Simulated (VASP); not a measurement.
The system is CoPd.

```xyz
2
Lattice="1.3459 0.7771 4.2939 -1.3459 0.7771 4.2939 0.0000 -1.5541 4.2939" Properties=species:S:1:pos:R:3 pbc="T T T"
Pd    0.0000    0.0000    6.4409
Co    0.0000    0.0000    0.0000
```

The cell comes from a database or a generator and needn't be the stable form of this composition.

* Program: VASP 6.6.1
* Task: relaxation of cell and atoms
* Functional: r2SCAN
* Potentials or basis: VASP PAW PBE potentials, release 64 (Pd, Co)
* Cutoff: 600 eV
* k mesh: 8 × 8 × 8
* Occupations: methfessel-paxton, width 0.1 eV
* Spin: collinear spin, ferromagnetic start
* Starting moments: [0.0, 2.0] μB

At the start: pressure -4.6 GPa; volume 13.47 Å³/atom.

**Question.** Where does the relaxation end?

**Answer.** Over 5 steps the energy falls by 5.3 meV/atom and the volume is 13.12 Å³/atom (-2.6 %); space group R-3m (No. 166, to 0.05 Å); moment 2.35 μB per cell.

Step by step:
| step | energy change (eV) | largest force (eV/Å) | pressure (GPa) | volume (Å³) |
| --- | --- | --- | --- | --- |
| 1 | 0.0000 | 0.0000 | -4.60 | 26.95 |
| 2 | 0.0048 | 0.0000 | 6.45 | 25.46 |
| 3 | -0.0105 | 0.0000 | 0.03 | 26.25 |
| 4 | -0.0105 | 0.0000 | 0.14 | 26.24 |
| 5 | -0.0106 | 0.0000 | 0.10 | 26.25 |

Final structure:
```
Pd Co
1.0
     1.33189    0.76897    4.27126
    -1.33189    0.76897    4.27126
     0.00000   -1.53793    4.27126
Pd Co
1 1
Cartesian
  0.0000 0.0000 6.4069
  0.0000 0.0000 0.0000
```

Caveat: the PAW data sets were made with another functional, which shifts forces and pressure a little.

Cost: the r2SCAN cell relaxation behind this (2 atoms in its input) took 25 min of wall time on one MPI rank of Intel Xeon Platinum 8375C (Ice Lake). The command was `mpirun -np 1 vasp_std > vasp.out`. The host was shared with other jobs, which can slow a run.
